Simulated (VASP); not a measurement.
# TaMo17S35 (a cell with a defect) in VASP: further runs

Runs on TaMo17S35 (a cell with a defect). Level: PBE. Tasks: single point.

All numbers are computed with VASP 6.6.1; they aren't measurements. Logs are shortened: lines on timing, memory, paths and dates and some standing lists are left out, and cuts for length are marked.

### Step 1. The cell of the first run

The cell holds a defect, 53 atoms: a = 9.367 Å, b = 9.367 Å, c = 12.083 Å, α = 90.00°, β = 90.00°, γ = 120.00°.

### Step 2. Single point, PBE

Contents of INCAR:

```
SYSTEM = TaMo17S35
PREC     = Accurate       ! precision mode
ENCUT    = 400            ! plane-wave cutoff, eV
EDIFF    = 1E-6           ! SCF threshold, eV
ISMEAR   = -1             ! smearing method
SIGMA    = 0.01           ! smearing width, eV
LREAL    = Auto         
LASPH    = .True.         ! aspherical terms in the spheres
NELM     = 120            ! most SCF steps
ALGO     = Normal         ! electronic algorithm
ISIF     = 2              ! what is computed and relaxed
LWAVE    = .False.        ! write WAVECAR
LCHARG   = .True.         ! write CHGCAR
GGA      = PE             ! functional
LELF     = .True.         ! ELF
LVHAR    = .True.       
NBANDS   = 262            ! bands
NELECT   = 460.0        
GGA_COMPAT= .False.
```

Contents of KPOINTS:

```
regular mesh
0
Gamma
  1 1 1
  0 0 0
```

Contents of POSCAR:

```
TaMo17S35
1.0
    9.3669867963      0.0000000847      0.0000000000
   -4.6834934715      8.1120484801      0.0000000000
    0.0000000000      0.0000000000     12.0827026882
Mo S Ta
17 35 1
Direct
    0.2217447718      0.1132337329      0.2506870908
    0.1146162434      0.2289010231      0.7532293305
    0.2217499318      0.4465980174      0.2499720576
    0.1148953024      0.5510641517      0.7525332735
    0.2217989865      0.7799690956      0.2506009096
    0.1127906161      0.8894039654      0.7477598490
    0.5550564448      0.1132984021      0.2508758393
    0.4449434667      0.2218967072      0.7497318225
    0.5550574069      0.4466279218      0.2505579673
    0.5550477879      0.7800024174      0.2507210901
    0.4454461068      0.8883081269      0.7499734762
    0.8885852305      0.1134464967      0.2506369611
    0.7815071276      0.2232550205      0.7501001420
    0.8885101841      0.4466685957      0.2507028553
    0.7809914173      0.5555486636      0.7475160155
    0.8885637102      0.7799398987      0.2508412555
    0.7809896542      0.8907561397      0.7475229597
    0.2236426941      0.1198869325      0.6197504558
    0.1114775056      0.2247671320      0.3812442067
    0.2217256791      0.1114244593      0.8797889395
    0.1109793239      0.2236166940      0.1195903400
    0.1113063612      0.5570230796      0.3812547014
    0.2205182134      0.4439047024      0.8869879908
    0.1108792704      0.5575835899      0.1195680518
    0.2242144514      0.7713107176      0.6202031623
    0.1112160775      0.8907028584      0.3815901607
    0.2210086389      0.7766030483      0.8795565140
    0.1109686608      0.8907058490      0.1197409219
    0.5570596497      0.1117838063      0.6197740991
    0.4441933716      0.2241437105      0.3815930074
    0.5570639967      0.1114419106      0.8798832605
    0.4444326041      0.2239482797      0.1198608130
    0.5530446086      0.4433177645      0.6175966936
    0.4436470280      0.5568832867      0.3811663525
    0.5591497947      0.4458130263      0.8811546597
    0.4446957325      0.5576484103      0.1195439398
    0.5520903190      0.7753922287      0.6175599751
    0.4439980091      0.8904354227      0.3816539967
    0.5601121645      0.7795584078      0.8812929530
    0.4444877606      0.8909488091      0.1198422009
    0.8984879620      0.1207693277      0.6196139122
    0.7778874617      0.2241317546      0.3816146062
    0.8920317159      0.1106680204      0.8802430493
    0.7775760608      0.2240144712      0.1198063671
    0.8971490479      0.4436151758      0.6190810104
    0.7775722923      0.5571615931      0.3815421780
    0.8922669035      0.4474772504      0.8803073818
    0.7778776667      0.5576021910      0.1198495304
    0.8906257334      0.7787194456      0.6171911103
    0.7777466657      0.8908496975      0.3815474315
    0.8902368631      0.7782737974      0.8768159972
    0.7779165923      0.8906236538      0.1199907979
    0.4397188270      0.5528177340      0.7516836559
```

Potentials or basis: VASP PAW PBE potentials, release 64 (Mo_sv, S, Ta_pv).

Run with:

```bash
$ cat potpaw_PBE.64/Mo_sv/POTCAR potpaw_PBE.64/S/POTCAR potpaw_PBE.64/Ta_pv/POTCAR > POTCAR
$ mpirun -np 1 vasp_gam > vasp.out
```

OUTCAR:

```text
SYSTEM = TaMo17S35
   PREC = Accurate
   ENCUT = 400
   EDIFF = 1E-6
   ISMEAR = -1
   LREAL = Auto
   LASPH = .True.
   NELM = 120
   ISIF = 2
   GGA = PE
   NELECT = 460.0

 ion  position               nearest neighbor table
   1  0.222  0.113  0.251-  19 2.39  21 2.39  30 2.40  26 2.40  28 2.40  32 2.40  16 3.12  12 3.12
                             7 3.12   5 3.12   9 3.12   3 3.12
   2  0.115  0.229  0.753-  43 2.37  23 2.38  20 2.38  41 2.38  18 2.39   4 3.02  53 3.04  13 3.09
                             8 3.13  17 3.15   6 3.17
   3  0.222  0.447  0.250-  24 2.39  22 2.39  34 2.40  21 2.40  19 2.40  36 2.40  12 3.12  14 3.12
                             9 3.12   5 3.12  10 3.12   1 3.12
   4  0.115  0.551  0.753-  23 2.37  47 2.38  27 2.39  45 2.39  25 2.40   2 3.02  53 3.03  13 3.10
                            11 3.13  15 3.15   6 3.18
   5  0.222  0.780  0.251-  26 2.39  28 2.39  38 2.40  40 2.40  24 2.40  22 2.40  16 3.12  10 3.12
                             1 3.12   7 3.12  14 3.12   3 3.12
   6  0.113  0.889  0.748-  51 2.39  49 2.40  27 2.40  20 2.41  25 2.42  18 2.43   8 3.11  17 3.11
                            15 3.12  11 3.12   2 3.17   4 3.18
   7  0.555  0.113  0.251-  32 2.39  30 2.39  40 2.40  42 2.40  38 2.40  44 2.40   1 3.12  10 3.12
                             5 3.12   9 3.12  14 3.12  12 3.12
   8  0.445  0.222  0.750-  18 2.39  29 2.39  31 2.39  20 2.40  33 2.40  35 2.41   6 3.11  53 3.12
                            11 3.13   2 3.13  15 3.14  13 3.15
   9  0.555  0.447  0.251-  34 2.39  36 2.39  32 2.40  48 2.40  46 2.40  30 2.40   3 3.12   7 3.12
[... 50 lines left out ...]
  51  0.890  0.778  0.877-  17 2.38   6 2.39  15 2.39
  52  0.778  0.891  0.120-  16 2.39  12 2.40  10 2.40
  53  0.440  0.553  0.752-  35 2.41  23 2.42  39 2.42  37 2.43  33 2.43   4 3.03   2 3.04  11 3.12
                             8 3.12  17 3.18  15 3.18

  LATTYP: Found a hexagonal cell.
 ALAT       =     9.3669867963
 C/A-ratio  =     1.2899241721

  Lattice vectors:

 A1 = (   9.3669867963,   0.0000000847,   0.0000000000)
 A2 = (  -4.6834934715,   8.1120484801,   0.0000000000)
 A3 = (   0.0000000000,   0.0000000000,  12.0827026882)

Analysis of symmetry for initial positions (statically):
=====================================================================
 Subroutine PRICEL returns:
 Original cell was already a primitive cell.

 Routine SETGRP: Setting up the symmetry group for a
 hexagonal supercell.

 Subroutine GETGRP returns: Found  1 space group operations
 (whereof  1 operations were pure point group operations)
 out of a pool of 24 trial point group operations.

The static configuration has the point symmetry C_1 .

Analysis of symmetry for dynamics (positions and initial velocities):
=====================================================================
 Subroutine PRICEL returns:
 Original cell was already a primitive cell.

 Routine SETGRP: Setting up the symmetry group for a
 hexagonal supercell.

 Subroutine GETGRP returns: Found  1 space group operations
 (whereof  1 operations were pure point group operations)
 out of a pool of 24 trial point group operations.

The dynamic configuration has the point symmetry C_1 .

 Subroutine INISYM returns: Found  1 space group operations
 (whereof  1 operations are pure point group operations),
 and found     1 'primitive' translations

----------------------------------------------------------------------------------------

                                     Primitive cell

  volume of cell :     918.1096

  direct lattice vectors                    reciprocal lattice vectors
     9.366986796  0.000000085  0.000000000     0.106757917  0.061636713  0.000000000
    -4.683493472  8.112048480  0.000000000    -0.000000001  0.123273424  0.000000000
     0.000000000  0.000000000 12.082702688     0.000000000  0.000000000  0.082762940

  length of vectors
     9.366986796  9.366986796 12.082702688     0.123273424  0.123273424  0.082762940

  position of ions in fractional coordinates (direct lattice)
[... 49 lines left out ...]
   TEBEG  =    0.0;   TEEND  =   0.0 temperature during run
   PSTRESS=    0.0 pullay stress
   NELECT =     460.0000    total number of electrons
   NUPDOWN=      -1.0000    fix difference up-down
   EMIN   =  10.00;   EMAX   =-10.00  energy-range for DOS
   EFERMI =   0.00;   METHOD = LEGACY
   ISMEAR =    -1;   SIGMA  =   0.01  broadening in eV -4-tet -1-fermi 0-gaus
   EFERMI_NEDOS =   21; number of points for ismear=-14 and -15
   IALGO  =     38    algorithm
   IMIX   =      4    mixing-type and parameters
     AMIX     =   0.40;   BMIX     =  1.00
     AMIX_MAG =   1.60;   BMIX_MAG =  1.00
  volume/ion in A,a.u.               =      17.32       116.90
  Fermi-wavevector in a.u.,A,eV,Ry     =   1.300257  2.457130 23.002945  1.690669
  Thomas-Fermi vector in A             =   2.431468
   LORBIT       =      0    0 simple, 1 ext, 2 COOP (PROOUT), +10 PAW based schemes
   GGA     = PE    functional components
   LHFCALC =     F    Hartree Fock is set to
   AEXX    =    0.0000 exact exchange contribution
   IVDW    =     0    specifies the selected vdW correction
   LEPSILON=     F    determine dielectric tensor
   LRPA    =     F    only Hartree local field effects (RPA)
 non-spin polarized calculation
  energy-cutoff  :      400.00
  volume of cell :      918.11
 maximum number of plane-waves:      8324
 NGX is ok and might be reduce to    64
   NGX = 31   NGY = 31   NGZ = 39

 number of electron     460.0000054 magnetization

 Free energy of the ion-electron system (eV)
  ---------------------------------------------------
  ext. energy  EPLUGINS =         0.00000000
  ---------------------------------------------------
  free energy    TOTEN  =      -377.40040295 eV

  energy without entropy =     -377.40040295  energy(sigma->0) =     -377.40040295

 E-fermi :   8.2630     XC(G=0): -11.0365

 val. band max:        7.9075076110   @ k =   0.0000   0.0000   0.0000
 cond. band min:       8.7428294603   @ k =   0.0000   0.0000   0.0000
 fundamental gap:      0.8353218493
 Fermi energy:         8.2629672066

 k-point     1 :       0.0000    0.0000    0.0000
  band No.  band energies     occupation
      1     -53.7074      2.00000
      2     -53.6746      2.00000
      3     -53.6745      2.00000
      4     -53.6741      2.00000
      5     -53.6697      2.00000
      6     -53.6689      2.00000
[... 234 lines left out ...]
    241       9.3514      0.00000
    242       9.3578      0.00000
 [bands above 242 left out]

------------------------ aborting loop because EDIFF is reached ----------------------------------------

  FORCE on cell =-STRESS in cart. coord.  units (eV):
  Direction    XX          YY          ZZ          XY          YZ          ZX
  --------------------------------------------------------------------------------------
  -------------------------------------------------------------------------------------
  Total       47.8236755     47.2052761     31.4296499     -0.6241451      0.0738585     -0.0326514
  in kB       83.4562750     82.3771168     54.8473424     -1.0891849      0.1288892     -0.0569794
  external PRESSURE =      73.5602447 kB  Pullay stress =       0.0000000 kB

 VOLUME and BASIS-vectors are now :
 -----------------------------------------------------------------------------
  energy-cutoff  :      400.00
  volume of cell :      918.11
      direct lattice vectors                 reciprocal lattice vectors
     9.366986796  0.000000085  0.000000000     0.106757917  0.061636713  0.000000000
    -4.683493472  8.112048480  0.000000000    -0.000000001  0.123273424  0.000000000
     0.000000000  0.000000000 12.082702688     0.000000000  0.000000000  0.082762940

 POSITION                                       TOTAL-FORCE (eV/Angst)
 -----------------------------------------------------------------------------------
      1.54675      0.91856      3.02898         0.126183     -0.060531     -0.008826
      0.00155      1.85686      9.10105        -0.066285      0.009905      0.251914
     -0.01451      3.62282      3.02034         0.121260     -0.063533     -0.055230
     -1.50468      4.47026      9.09264        -0.256430      0.078417      0.293661
     -1.57539      6.32715      3.02794         0.113834     -0.072883     -0.000365
     -3.10901      7.21489      9.03496        -0.191743      0.013367      0.059120
[... 45 lines left out ...]
      3.11550      7.22478      1.44981        -0.072679      0.041331      0.392993
      1.52972      4.48448      9.08237        -0.054997     -0.037913      0.336800
 -----------------------------------------------------------------------------------
    total drift:                               -0.005295      0.003916     -0.004418

  FREE ENERGIE OF THE ION-ELECTRON SYSTEM (eV)
  ---------------------------------------------------
  free  energy   TOTEN  =      -377.4004029497 eV

  energy  without entropy=     -377.4004029497  energy(sigma->0) =     -377.40040295
```

It took 5.1 min on 1 thread of Intel Xeon Platinum 8375C at 2.90GHz (Ice Lake), shared host; peak memory 0.68 GiB.

What came out:

- Free energy: -377.4004 eV
- Largest force: 0.442 eV/Å

Forces on the atoms (eV/Å):
```
Mo   0.126 -0.061 -0.009
Mo  -0.066  0.010  0.252
Mo   0.121 -0.064 -0.055
Mo  -0.256  0.078  0.294
Mo   0.114 -0.073  0.000
Mo  -0.192  0.013  0.059
Mo   0.131 -0.069  0.064
Mo  -0.319  0.166 -0.103
Mo   0.123 -0.082  0.000
Mo   0.114 -0.069 -0.018
Mo  -0.227 -0.163 -0.101
Mo   0.117 -0.078 -0.002
Mo   0.115  0.257 -0.069
Mo   0.116 -0.082 -0.026
Mo  -0.101  0.187 -0.046
Mo   0.120 -0.058  0.028
Mo   0.000 -0.019 -0.095
S    0.205 -0.159  0.277
S   -0.059  0.100 -0.299
S    0.076 -0.128 -0.312
S   -0.059  0.029  0.403
S    0.011  0.007 -0.309
S    0.059 -0.044 -0.411
S   -0.060  0.038  0.407
S    0.009  0.133  0.209
S   -0.037  0.045 -0.392
S    0.050  0.023 -0.334
S   -0.048  0.030  0.391
S    0.075 -0.055  0.377
S   -0.053  0.029 -0.425
S    0.022 -0.017 -0.299
S   -0.060  0.029  0.386
S    0.178 -0.102  0.263
S   -0.120  0.007 -0.293
S    0.113 -0.011 -0.298
S   -0.050  0.035  0.410
S    0.122  0.197  0.242
S   -0.044  0.041 -0.428
S    0.010  0.025 -0.286
S   -0.054  0.025  0.390
S   -0.118 -0.120  0.152
S   -0.055  0.029 -0.437
S   -0.024  0.018 -0.201
S   -0.060  0.029  0.422
S   -0.018 -0.103  0.233
S   -0.053  0.022 -0.408
S    0.064 -0.079 -0.293
S   -0.052  0.019  0.398
S    0.085 -0.035  0.241
S   -0.070  0.044 -0.405
S    0.106  0.001 -0.269
S   -0.073  0.041  0.393
Ta  -0.055 -0.038  0.337
```

Levels at points of the mesh, in eV from the Fermi level:
| k point | band 226 | band 227 | band 228 | band 229 | band 230 | band 231 | band 232 | band 233 | band 234 | band 235 |
| --- | --- | --- | --- | --- | --- | --- | --- | --- | --- | --- |
| (0.00, 0.00, 0.00) | -1.24 | -0.74 | -0.72 | -0.69 | -0.36 | 0.48 | 0.67 | 0.68 | 0.82 | 0.96 |

Caveat: the k points lie up to 0.77 Å⁻¹ apart; the cell carries a net charge on a neutralising background, which shifts energy and pressure; the cell is charged against a uniform background, so pressure and absolute levels hang on convention; spin-orbit coupling is left out, which moves the levels of the heavy elements.

### Step 3. Single point, PBE

Contents of INCAR:

```
PREC = Accurate
ENCUT = 400
EDIFF = 1E-6
ISMEAR = -1
SIGMA = 0.01
LREAL = Auto
LASPH = T
NELM = 120
ALGO = Normal
ISIF = 2
LWAVE = F
LCHARG = F
GGA = PE
NBANDS = 262
NELECT = 458.0
GGA_COMPAT = F
```

Contents of KPOINTS:

```
regular mesh
0
Gamma
  1 1 1
```

Contents of POSCAR:

```
TaMo17S35
1.0
    9.3669867963      0.0000000847      0.0000000000
   -4.6834934715      8.1120484801      0.0000000000
    0.0000000000      0.0000000000     12.0827026882
Mo S Ta
17 35 1
Direct
    0.2221957302      0.1111367681      0.2491994222
    0.1094256142      0.2242539376      0.7526312366
    0.2221527722      0.4443775771      0.2491385840
    0.1087357265      0.5512853998      0.7531423467
    0.2220891977      0.7774661122      0.2493308998
    0.1095248745      0.8881188080      0.7475652552
    0.5554703229      0.1109804907      0.2493968600
    0.4410574832      0.2210341966      0.7507552843
    0.5555126993      0.4444260131      0.2493086920
    0.5554053974      0.7775570515      0.2496307856
    0.4424080502      0.8876338178      0.7512778589
    0.8887516470      0.1110046274      0.2496138621
    0.7779955193      0.2225864181      0.7496535126
    0.8888552374      0.4441656241      0.2496595786
    0.7773611335      0.5548677163      0.7464651780
    0.8888877024      0.7776551457      0.2499518511
    0.7763979646      0.8904022435      0.7466189053
    0.2178989031      0.1172963930      0.6197416406
    0.1121912612      0.2220712250      0.3799508237
    0.2183496553      0.1108953378      0.8805888644
    0.1114526060      0.2213184040      0.1190369232
    0.1120083465      0.5549050891      0.3802696999
    0.2140630976      0.4415561016      0.8845426469
    0.1113543257      0.5542912615      0.1187950774
    0.2181755470      0.7694272527      0.6208840754
    0.1124392930      0.8886754101      0.3802316875
    0.2178474125      0.7773394660      0.8801582708
    0.1110820943      0.8873281407      0.1190954043
    0.5515975193      0.1099037611      0.6200214571
    0.4449771752      0.2217496787      0.3799244679
    0.5548293395      0.1122386992      0.8801517283
    0.4450525567      0.2215838797      0.1188617189
    0.5478858509      0.4414879543      0.6184997104
    0.4447295670      0.5545832600      0.3800655106
    0.5572075653      0.4462190322      0.8806940746
    0.4448782295      0.5548417671      0.1188695817
    0.5469111958      0.7736171861      0.6187060622
    0.4450623362      0.8881772399      0.3800863613
    0.5587391270      0.7804241749      0.8800976993
    0.4449957820      0.8876262549      0.1189313537
    0.8941310690      0.1195687379      0.6188707248
    0.7782403998      0.2213486120      0.3803631797
    0.8881596277      0.1101206829      0.8801192833
    0.7782872836      0.2214310459      0.1191417328
    0.8926426940      0.4424087824      0.6185358042
    0.7782399928      0.5547333278      0.3803257135
    0.8875560458      0.4473061757      0.8795869662
    0.7786115927      0.5550522838      0.1193067470
    0.8871670229      0.7780625547      0.6168000569
    0.7784714377      0.8885342430      0.3804511555
    0.8871075303      0.7777514762      0.8757815561
    0.7780885434      0.8876091249      0.1193866418
    0.4352197449      0.5500055348      0.7542300441
```

Potentials or basis: VASP PAW PBE potentials, release 64 (Mo_sv, S, Ta_pv).

Run with:

```bash
$ cat potpaw_PBE.64/Mo_sv/POTCAR potpaw_PBE.64/S/POTCAR potpaw_PBE.64/Ta_pv/POTCAR > POTCAR
$ mpirun -np 1 vasp_gam > vasp.out
```

Run time: 4.8 min. Hardware: 1 thread of Intel Xeon Platinum 8375C at 2.90GHz (Ice Lake), shared host; peak memory 0.69 GiB.

The run converged. Its results:

```yaml
Free_energy: -393.1326 eV
Largest_force: 0.653 eV/Å
```

Forces in eV/Å, atoms in the order of the input:
```
Mo   0.243 -0.132  0.046
Mo  -0.221  0.454  0.414
Mo   0.194 -0.125  0.036
Mo   0.030 -0.002  0.193
Mo   0.236 -0.106  0.050
Mo  -0.350  0.099  0.123
Mo   0.213 -0.121  0.100
Mo  -0.417  0.199 -0.364
Mo   0.213 -0.163  0.042
Mo   0.187 -0.075  0.019
Mo  -0.377 -0.207 -0.429
Mo   0.162 -0.117  0.010
Mo   0.052  0.222 -0.128
Mo   0.167 -0.131  0.019
Mo  -0.208  0.087 -0.064
Mo   0.203 -0.110  0.022
Mo   0.114 -0.060 -0.114
S    0.490 -0.065  0.390
S   -0.118  0.036 -0.381
S    0.097 -0.270 -0.456
S   -0.114  0.058  0.397
S   -0.103  0.038 -0.407
S    0.053 -0.140 -0.166
S   -0.124  0.091  0.441
S    0.327  0.259  0.313
S   -0.119  0.033 -0.447
S    0.073 -0.061 -0.394
S   -0.102  0.112  0.392
S    0.126 -0.031  0.573
S   -0.102  0.052 -0.428
S    0.018 -0.113 -0.441
S   -0.083  0.059  0.404
S    0.138 -0.076  0.362
S   -0.106  0.056 -0.393
S    0.130 -0.130 -0.156
S   -0.081  0.071  0.422
S    0.110  0.071  0.380
S   -0.116  0.043 -0.427
S   -0.088 -0.138 -0.079
S   -0.107  0.104  0.409
S   -0.105 -0.097  0.363
S   -0.100  0.064 -0.453
S   -0.023 -0.070 -0.400
S   -0.106  0.053  0.406
S    0.041 -0.075  0.444
S   -0.095  0.037 -0.431
S    0.053 -0.152 -0.321
S   -0.094  0.043  0.385
S    0.063 -0.008  0.411
S   -0.115  0.037 -0.436
S    0.023  0.009 -0.348
S   -0.103  0.102  0.385
Ta  -0.080  0.287 -0.291
```

Levels at points of the mesh, in eV from the Fermi level:
```csv
k point,band 225,band 226,band 227,band 228,band 229,band 230,band 231,band 232,band 233,band 234
"(0.00, 0.00, 0.00)",-0.56,-0.56,-0.26,-0.20,-0.16,0.16,0.90,1.32,1.33,1.33
```

Caveat: the k points lie up to 0.77 Å⁻¹ apart; the cell carries a net charge on a neutralising background, which shifts energy and pressure; the cell is charged against a uniform background, so pressure and absolute levels hang on convention; spin-orbit coupling is left out, which moves the levels of the heavy elements.
